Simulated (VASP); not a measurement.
# Gap, carriers and strain in H, part 2 of 8

Aim: the gap of H, the masses at its band edges and their response to strain. The start is a computed cell from the Materials Project.

VASP 6.6.1, plane waves and PAW; the level of theory is named at each step.

So far, least gap on mesh and path (eV): step 3 (bands on a dense mesh) 8.54.

## Step 4: Effective masses

Level of this step: PBEsol; plane waves and PAW (H) (VASP).

Masses follow from the curvature at each edge; two step lengths test the parabola and the numerical noise.

INCAR reads:

```
SYSTEM = H
PREC = Accurate
ENCUT = 400
EDIFF = 1E-08
NELM = 100
ISMEAR = 0
SIGMA = 0.02
LREAL = .FALSE.
ALGO = Normal
GGA = PS
NBANDS = 7
LORBIT = 11
LWAVE = .FALSE.
LCHARG = .FALSE.
KPAR = 4
```

POSCAR reads:

```
H
1.0
   -1.6915340000      1.6915340000      2.0584740000
    1.6915340000     -1.6915340000      2.0584740000
    1.6915340000      1.6915340000     -2.0584740000
H
2
Direct
    0.9076395688      0.9076395688      0.0000000000
    0.0923604312      0.0923604312      0.0000000000
```

KPOINTS reads:

```
Automatic mesh
0
Gamma
12 12 12
0 0 0
```

KPOINTS_OPT reads:

```
points round the band edges
26
Reciprocal
  0.5000000000   0.5000000000   0.5000000000 1
  0.5000000000   0.0000000000   0.0000000000 1
  0.5021537280   0.4978462720   0.4978462720 1
  0.4978462720   0.5021537280   0.5021537280 1
  0.4978462720   0.5021537280   0.4978462720 1
  0.5021537280   0.4978462720   0.5021537280 1
  0.4973790695   0.4973790695   0.5026209305 1
  0.5026209305   0.5026209305   0.4973790695 1
  0.5080764799   0.4919235201   0.4919235201 1
  0.4919235201   0.5080764799   0.5080764799 1
  0.4919235201   0.5080764799   0.4919235201 1
  0.5080764799   0.4919235201   0.5080764799 1
  0.4901715106   0.4901715106   0.5098284894 1
  0.5098284894   0.5098284894   0.4901715106 1
  0.5021537280  -0.0021537280  -0.0021537280 1
  0.4978462720   0.0021537280   0.0021537280 1
  0.4978462720   0.0021537280  -0.0021537280 1
  0.5021537280  -0.0021537280   0.0021537280 1
  0.4973790695  -0.0026209305   0.0026209305 1
  0.5026209305   0.0026209305  -0.0026209305 1
  0.5080764799  -0.0080764799  -0.0080764799 1
  0.4919235201   0.0080764799   0.0080764799 1
  0.4919235201   0.0080764799  -0.0080764799 1
  0.5080764799  -0.0080764799   0.0080764799 1
  0.4901715106  -0.0098284894   0.0098284894 1
  0.5098284894   0.0098284894  -0.0098284894 1
```

Potentials, in the order of the species: H (PBE family, release 64).

Command:

```
$ mpirun -np 4 vasp_std
```

The program printed:

```text
[... set-up lines as in an earlier step ...]
 entering main loop
       N       E                     dE             d eps       ncg     rms          rms(c)
DAV:   1    -0.668446151917E+01   -0.66845E+01   -0.35767E+02  2303   0.141E+02
DAV:   2    -0.699993550852E+01   -0.31547E+00   -0.31547E+00  3052   0.110E+01
DAV:   3    -0.700033716598E+01   -0.40166E-03   -0.40166E-03  2478   0.374E-01
DAV:   4    -0.700033769377E+01   -0.52779E-06   -0.52779E-06  3374   0.138E-02
DAV:   5    -0.700033769415E+01   -0.38190E-09   -0.38189E-09  2520   0.226E-04    0.414E+00
DAV:   6    -0.666196389192E+01    0.33837E+00   -0.18784E-01  2373   0.149E+00    0.226E+00
DAV:   7    -0.651239346213E+01    0.14957E+00   -0.35020E-01  2415   0.219E+00    0.241E-01
DAV:   8    -0.651678570225E+01   -0.43922E-02   -0.63320E-03  2534   0.312E-01    0.107E-01
DAV:   9    -0.651651411767E+01    0.27158E-03   -0.71433E-04  2835   0.113E-01    0.129E-02
DAV:  10    -0.651652646665E+01   -0.12349E-04   -0.12090E-05  2639   0.201E-02    0.288E-03
DAV:  11    -0.651652889999E+01   -0.24333E-05   -0.26490E-06  2639   0.805E-03    0.296E-04
DAV:  12    -0.651652902254E+01   -0.12255E-06   -0.45349E-08  2779   0.129E-03    0.269E-04
DAV:  13    -0.651652902611E+01   -0.35667E-08   -0.61864E-09  2695   0.442E-04
   1 F= -.65165290E+01 E0= -.65165290E+01  d E =-.153327E-27
 Start KPOINTS_OPT (optional k-point list driver)
k-point batch [1-26\26]
       N       E                     dE             ncg
DAV:   1    -0.256763781235E+03   -0.24367E+04      364
DAV:   2    -0.262645316832E+03   -0.58815E+01      441
DAV:   3    -0.262651761026E+03   -0.64442E-02      427
DAV:   4    -0.262651765974E+03   -0.49488E-05      665
DAV:   5    -0.262651765974E+03   -0.26944E-10      434
```

Elapsed: 2.4 s, on 4 MPI ranks of Intel Xeon 6975P-C (Granite Rapids), shared host; peak memory 0.54 GiB.

OUTCAR, selected parts (step 4):

```text
The static configuration has the point symmetry D_4h.

 Found    163 irreducible k-points:

   NELECT =       2.0000    total number of electrons

 E-fermi :  -7.7179

 k-point     1 :       0.0000    0.0000    0.0000
  band No.  band energies     occupation
      1     -10.3564      2.00000
      2       5.5877      0.00000
      3       8.8170      0.00000
      4      15.3691      0.00000
      5      15.3691      0.00000
      6      17.3819      0.00000
    ...

 k-point     2 :       0.0833    0.0000   -0.0000
  band No.  band energies     occupation
      1     -10.2682      2.00000
      2       5.1516      0.00000
      3       9.0132      0.00000
      4      14.4608      0.00000
      5      14.7603      0.00000
      6      17.4500      0.00000
    ...

  Total       -0.0973636     -0.0973636     -0.1200559      0.0000000     -0.0000000      0.0000000
  in kB       -6.6212568     -6.6212568     -8.1644575      0.0000000     -0.0000000      0.0000000
  external PRESSURE =      -7.1356571 kB  Pullay stress =       0.0000000 kB

 POSITION                                       TOTAL-FORCE (eV/Angst)
 -----------------------------------------------------------------------------------
      0.00000      0.00000      3.73670        -0.000000     -0.000000      0.001951
      0.00000      0.00000      0.38024         0.000000      0.000000     -0.001951
 -----------------------------------------------------------------------------------
    total drift:                                0.000000      0.000000     -0.000000

  FREE ENERGIE OF THE ION-ELECTRON SYSTEM (eV)
  ---------------------------------------------------
  free  energy   TOTEN  =        -6.5165290261 eV

  energy  without entropy=       -6.5165290261  energy(sigma->0) =       -6.51652903

[... 10 parts as in an earlier step ...]

[... 4 further parts left out ...]
```

This step gave:

```
SCF cycles           : 13
bands                : 7
irreducible k-points : 163
Fermi energy         : -7.718 eV
pressure             : -0.7136 GPa
```

Central differences; holes have negative curvature. Effective masses along the Cartesian axes:

| edge | band from the gap | direction | step (Å⁻¹) | mass (electron masses) |
| --- | --- | --- | --- | --- |
| VBM | -1 | x | 0.008 | -4.437 |
| VBM | -1 | y | 0.008 | -4.437 |
| VBM | -1 | z | 0.008 | -1.299 |
| VBM | -1 | x | 0.03 | -4.434 |
| VBM | -1 | y | 0.03 | -4.434 |
| VBM | -1 | z | 0.03 | -1.3 |
| CBM | 1 | x | 0.008 | 1.077 |
| CBM | 1 | y | 0.008 | 0.8197 |
| CBM | 1 | z | 0.008 | 0.5881 |
| CBM | 1 | x | 0.03 | 1.092 |
| CBM | 1 | y | 0.03 | 0.8223 |
| CBM | 1 | z | 0.03 | 0.593 |

The run ends at a pressure of -0.71 GPa, with forces up to 0.0020 eV/Å.

## Step 5: Dielectric tensor, Born charges and zone-centre modes

Perturbation theory gives the screening, the Born charges and the zone-centre modes; it wants a tight threshold.

INCAR: that of step 4 with these lines changed.

```diff
@@ -15 +15,3 @@
 KPAR = 4
+IBRION = 8
+LEPSILON = .TRUE.
```

POSCAR is that of step 4.

KPOINTS reads:

```
Automatic mesh
0
Gamma
16 16 16
0 0 0
```

Command:

```
$ mpirun -np 4 vasp_std
```

The program printed:

```text
[... set-up lines as in an earlier step ...]
 entering main loop
       N       E                     dE             d eps       ncg     rms          rms(c)
DAV:   1    -0.669662241900E+01   -0.66966E+01   -0.39285E+02  4949   0.146E+02
DAV:   2    -0.699998482245E+01   -0.30336E+00   -0.30336E+00  6706   0.108E+01
DAV:   3    -0.700033146708E+01   -0.34664E-03   -0.34664E-03  5383   0.347E-01
DAV:   4    -0.700033188711E+01   -0.42004E-06   -0.42004E-06  7266   0.124E-02
DAV:   5    -0.700033188733E+01   -0.21187E-09   -0.21186E-09  5432   0.179E-04    0.414E+00
DAV:   6    -0.666196118692E+01    0.33837E+00   -0.18786E-01  5103   0.149E+00    0.226E+00
DAV:   7    -0.651238562979E+01    0.14958E+00   -0.35000E-01  5236   0.219E+00    0.240E-01
DAV:   8    -0.651677498770E+01   -0.43894E-02   -0.63289E-03  5390   0.312E-01    0.106E-01
DAV:   9    -0.651650856529E+01    0.26642E-03   -0.70889E-04  6181   0.113E-01    0.128E-02
DAV:  10    -0.651652071214E+01   -0.12147E-04   -0.11851E-05  5558   0.199E-02    0.294E-03
DAV:  11    -0.651652316013E+01   -0.24480E-05   -0.26866E-06  5691   0.808E-03    0.290E-04
DAV:  12    -0.651652328111E+01   -0.12098E-06   -0.44278E-08  6195   0.128E-03    0.265E-04
DAV:  13    -0.651652328596E+01   -0.48471E-08   -0.65799E-09  5712   0.453E-04
   1 F= -.65165233E+01 E0= -.65165233E+01  d E =-.647076E-28
 Linear response reoptimize wavefunctions to high precision
DAV:   1    -0.651652328488E+01    0.10833E-08   -0.49988E-11  5985   0.382E-05
DAV:   2    -0.651652328488E+01   -0.35527E-13   -0.40799E-13  2940   0.381E-06
 Linear response G [H, r] |phi>, progress :
  Direction:   1
       N       E                     dE             d eps       ncg     rms
RMM:   1    -0.767976260034E+01   -0.76798E+01   -0.11189E+01  9238   0.127E+01
RMM:   2    -0.777988541736E+01   -0.10012E+00   -0.11453E-01  7850   0.191E+00
RMM:   3    -0.778026232078E+01   -0.37690E-03   -0.29408E-04  8159   0.907E-02
RMM:   4    -0.778026348817E+01   -0.11674E-05   -0.17607E-06  8355   0.593E-03
RMM:   5    -0.778026349488E+01   -0.67023E-08   -0.11957E-08  7944   0.470E-04
 Linear response G [H, r] |phi>, progress :
  Direction:   2
       N       E                     dE             d eps       ncg     rms
RMM:   1    -0.725064014806E+01   -0.72506E+01   -0.11642E+01  9328   0.127E+01
RMM:   2    -0.735362868236E+01   -0.10299E+00   -0.11993E-01  7840   0.202E+00
RMM:   3    -0.735401298075E+01   -0.38430E-03   -0.30708E-04  8095   0.927E-02
RMM:   4    -0.735401424257E+01   -0.12618E-05   -0.18776E-06  8224   0.621E-03
RMM:   5    -0.735401424970E+01   -0.71349E-08   -0.12875E-08  7627   0.474E-04
 Linear response G [H, r] |phi>, progress :
  Direction:   3
       N       E                     dE             d eps       ncg     rms
RMM:   1    -0.752640087875E+01   -0.75264E+01   -0.97753E+00 10383   0.153E+01
RMM:   2    -0.758820534964E+01   -0.61804E-01   -0.52863E-02  7713   0.107E+00
RMM:   3    -0.758847653408E+01   -0.27118E-03   -0.22899E-04  8025   0.656E-02
RMM:   4    -0.758847727664E+01   -0.74256E-06   -0.15632E-06  7861   0.506E-03
RMM:   5    -0.758847728273E+01   -0.60868E-08   -0.11357E-08  7615   0.374E-04
 Linear response to external field (no local field effect), progress :
  Direction:   1
       N       E                     dE             d eps       ncg     rms          rms(c)
RMM:   1    -0.349319434058E-01   -0.34932E-01   -0.36045E-02 10593   0.705E-01
RMM:   2    -0.353553645158E-01   -0.42342E-03   -0.37445E-04  7705   0.107E-01
RMM:   3    -0.353573517888E-01   -0.19873E-05   -0.13269E-06  7815   0.549E-03
RMM:   4    -0.353573566869E-01   -0.48982E-08   -0.75138E-09  7706   0.377E-04
 change of polarisation eV/A/(eV/A) component  1 :     0.071    -0.014     0.027
 dielectric tensor                  component  1 :     1.543    -0.109     0.206
 Linear response to external field (no local field effect), progress :
  Direction:   2
       N       E                     dE             d eps       ncg     rms          rms(c)
RMM:   1    -0.302870407872E-01   -0.30287E-01   -0.37471E-02 10550   0.697E-01
RMM:   2    -0.306808828580E-01   -0.39384E-03   -0.35604E-04  7697   0.107E-01
RMM:   3    -0.306827960647E-01   -0.19132E-05   -0.13941E-06  7803   0.550E-03
RMM:   4    -0.306828014206E-01   -0.53559E-08   -0.85515E-09  7533   0.395E-04
 change of polarisation eV/A/(eV/A) component  2 :    -0.014     0.061     0.027
 dielectric tensor                  component  2 :    -0.109     1.471     0.205
 Linear response to external field (no local field effect), progress :
  Direction:   3
       N       E                     dE             d eps       ncg     rms          rms(c)
RMM:   1    -0.542354120797E-01   -0.54235E-01   -0.59754E-02 10590   0.113E+00
RMM:   2    -0.546735254771E-01   -0.43811E-03   -0.36893E-04  7589   0.927E-02
RMM:   3    -0.546754239971E-01   -0.18985E-05   -0.13118E-06  7494   0.479E-03
RMM:   4    -0.546754346667E-01   -0.10670E-07   -0.18637E-08  7340   0.440E-04
RMM:   5    -0.546754347233E-01   -0.56555E-10   -0.61816E-11  5866   0.280E-05
 change of polarisation eV/A/(eV/A) component  3 :     0.027     0.027     0.109
 dielectric tensor                  component  3 :     0.206     0.205     1.840
 Linear response to external field, progress :
  Direction:   1
       N       E                     dE             d eps       ncg     rms          rms(c)
RMM:   1    -0.326094920803E-01   -0.32609E-01   -0.36758E-02 18839   0.701E-01
RMM:   2    -0.330181235684E-01   -0.40863E-03   -0.36527E-04 13710   0.107E-01    0.254E-01
RMM:   3    -0.329844669922E-01    0.33657E-04   -0.32638E-04 13961   0.959E-02    0.152E-01
RMM:   4    -0.368406487447E-01   -0.38562E-02   -0.88485E-04 13838   0.158E-01    0.177E-02
RMM:   5    -0.374618886008E-01   -0.62124E-03   -0.13886E-05 13846   0.198E-02    0.108E-03
RMM:   6    -0.375059993456E-01   -0.44111E-04   -0.13799E-07 14352   0.185E-03    0.366E-04
RMM:   7    -0.375122975444E-01   -0.62982E-05   -0.34387E-08 14087   0.999E-04    0.367E-05
RMM:   8    -0.375098327370E-01    0.24648E-05   -0.33108E-10 13216   0.935E-05    0.178E-05
RMM:   9    -0.375101573978E-01   -0.32466E-06   -0.54346E-11 12037   0.436E-05    0.139E-06
 change of polarisation eV/A/(eV/A) component  1 :     0.064    -0.002     0.026
 dielectric tensor                  component  1 :     1.494    -0.016     0.203
 Linear response to external field, progress :
  Direction:   2
       N       E                     dE             d eps       ncg     rms          rms(c)
RMM:   1    -0.326094920411E-01   -0.32609E-01   -0.36758E-02 18841   0.701E-01
RMM:   2    -0.330181237300E-01   -0.40863E-03   -0.36521E-04 13711   0.107E-01    0.254E-01
RMM:   3    -0.329844001191E-01    0.33724E-04   -0.32634E-04 13963   0.959E-02    0.152E-01
RMM:   4    -0.368406402922E-01   -0.38562E-02   -0.88475E-04 13846   0.158E-01    0.177E-02
RMM:   5    -0.374619716674E-01   -0.62133E-03   -0.13890E-05 13854   0.198E-02    0.108E-03
RMM:   6    -0.375060250454E-01   -0.44053E-04   -0.13797E-07 14350   0.185E-03    0.366E-04
RMM:   7    -0.375122815709E-01   -0.62565E-05   -0.34383E-08 14098   0.999E-04    0.367E-05
RMM:   8    -0.375098855174E-01    0.23961E-05   -0.33111E-10 13178   0.935E-05    0.178E-05
RMM:   9    -0.375100965339E-01   -0.21102E-06   -0.54732E-11 12060   0.436E-05    0.139E-06
 change of polarisation eV/A/(eV/A) component  2 :    -0.002     0.064     0.002
 dielectric tensor                  component  2 :    -0.016     1.494     0.017
 Linear response to external field, progress :
  Direction:   3
       N       E                     dE             d eps       ncg     rms          rms(c)
RMM:   1    -0.542354120797E-01   -0.54235E-01   -0.59754E-02 10590   0.113E+00
RMM:   2    -0.546735254771E-01   -0.43811E-03   -0.36893E-04  7589   0.927E-02    0.566E-01
RMM:   3    -0.490206557332E-01    0.56529E-02   -0.24681E-03  7733   0.237E-01    0.264E-01
RMM:   4    -0.531419188444E-01   -0.41213E-02   -0.24871E-03  7658   0.241E-01    0.468E-02
RMM:   5    -0.549806741847E-01   -0.18388E-02   -0.64005E-05  7547   0.415E-02    0.197E-03
RMM:   6    -0.550533446275E-01   -0.72670E-04   -0.70298E-07  7895   0.456E-03    0.112E-03
RMM:   7    -0.550777140199E-01   -0.24369E-04   -0.15232E-07  7770   0.211E-03    0.392E-04
RMM:   8    -0.550761262725E-01    0.15877E-05   -0.32599E-09  8063   0.290E-04    0.847E-05
RMM:   9    -0.550760145242E-01    0.11175E-06   -0.57632E-11  6717   0.425E-05    0.339E-05
RMM:  10    -0.550760122047E-01    0.23194E-08   -0.78160E-12  6169   0.210E-05    0.121E-06
 change of polarisation eV/A/(eV/A) component  3 :     0.025     0.024     0.091
 dielectric tensor                  component  3 :     0.189     0.188     1.698
 Linear response DOF=           2
 Linear response progress:
  Degree of freedom:   1/  2
       N       E                     dE             d eps       ncg     rms          rms(c)
RMM:   1    -0.153743789154E-01   -0.15374E-01   -0.10849E-02 26189   0.474E-01
RMM:   2    -0.154332724778E-01   -0.58894E-04   -0.75345E-05 23534   0.351E-02    0.915E-02
RMM:   3    -0.156277447345E-01   -0.19447E-03   -0.12877E-05 26487   0.167E-02    0.536E-02
RMM:   4    -0.160833359401E-01   -0.45559E-03   -0.24834E-05 24157   0.235E-02    0.223E-03
RMM:   5    -0.160625593928E-01    0.20777E-04   -0.25142E-07 24991   0.306E-03    0.301E-04
RMM:   6    -0.160588730850E-01    0.36863E-05   -0.17139E-08 26639   0.953E-04    0.146E-04
RMM:   7    -0.160588419984E-01    0.31087E-07   -0.92317E-10 26480   0.207E-04    0.281E-05
RMM:   8    -0.160589917802E-01   -0.14978E-06   -0.95855E-11 26625   0.754E-05    0.508E-06
RMM:   9    -0.160589980379E-01   -0.62577E-08    0.28838E-12 27728   0.631E-06    0.591E-07
 first order change of Fermi-energy  -0.49851E-04
 force on displaced ion       1 direction 1 :  -0.060  -0.000  -0.000
 Born effective charge ion    1 direction 1 :   0.001   0.000  -0.000
 Linear response progress:
  Degree of freedom:   2/  2
       N       E                     dE             d eps       ncg     rms          rms(c)
RMM:   1    -0.182310422772E-01   -0.18231E-01   -0.10440E-02  8017   0.530E-01
RMM:   2    -0.182695342583E-01   -0.38492E-04   -0.48946E-05  7549   0.374E-02    0.192E-01
RMM:   3    -0.182415683401E-01    0.27966E-04   -0.10542E-04  7755   0.477E-02    0.101E-01
RMM:   4    -0.189173963332E-01   -0.67583E-03   -0.11897E-04  7632   0.512E-02    0.864E-03
RMM:   5    -0.189059170187E-01    0.11479E-04   -0.15458E-06  7783   0.623E-03    0.133E-03
RMM:   6    -0.189027936995E-01    0.31233E-05   -0.25658E-08  8020   0.909E-04    0.700E-04
RMM:   7    -0.188975635884E-01    0.52301E-05   -0.33762E-08  7512   0.116E-03    0.105E-04
RMM:   8    -0.188969816790E-01    0.58191E-06   -0.10995E-09  8372   0.194E-04    0.320E-05
RMM:   9    -0.188969667324E-01    0.14947E-07   -0.34364E-11  8287   0.233E-05    0.468E-06
RMM:  10    -0.188969773541E-01   -0.10622E-07   -0.47218E-12  8398   0.102E-05    0.138E-06
RMM:  11    -0.188969773662E-01   -0.12124E-10   -0.25132E-12  7850   0.170E-06    0.132E-07
 first order change of Fermi-energy  -0.23019E+01
 force on displaced ion       1 direction 3 :   0.000   0.000 -32.344
 Born effective charge ion    1 direction 3 :   0.000   0.000   0.001
 Born effective charges drift removed
 Linear response finished
```

Wall time 39 s (4 MPI ranks); peak memory 1.5 GiB; 2.5 min of CPU time.

[end of part 2 of 8]

[Lines on the potential files, build, host, timing and source positions are cut from VASP's logs without a mark.]

[Logs are printed without paths, hosts, clocks, repeated set-up lines and the standing remarks that a program may print on its own settings, such as how far it seeks lower states.]

[Hosts, paths, dates, database ids (printed as entryN), source tags and the programs' standing remarks are cut or masked in the printed files.]

[In band tables of VASP the shares of atoms and orbitals are scaled to a sum of 1 inside the atoms' spheres.]
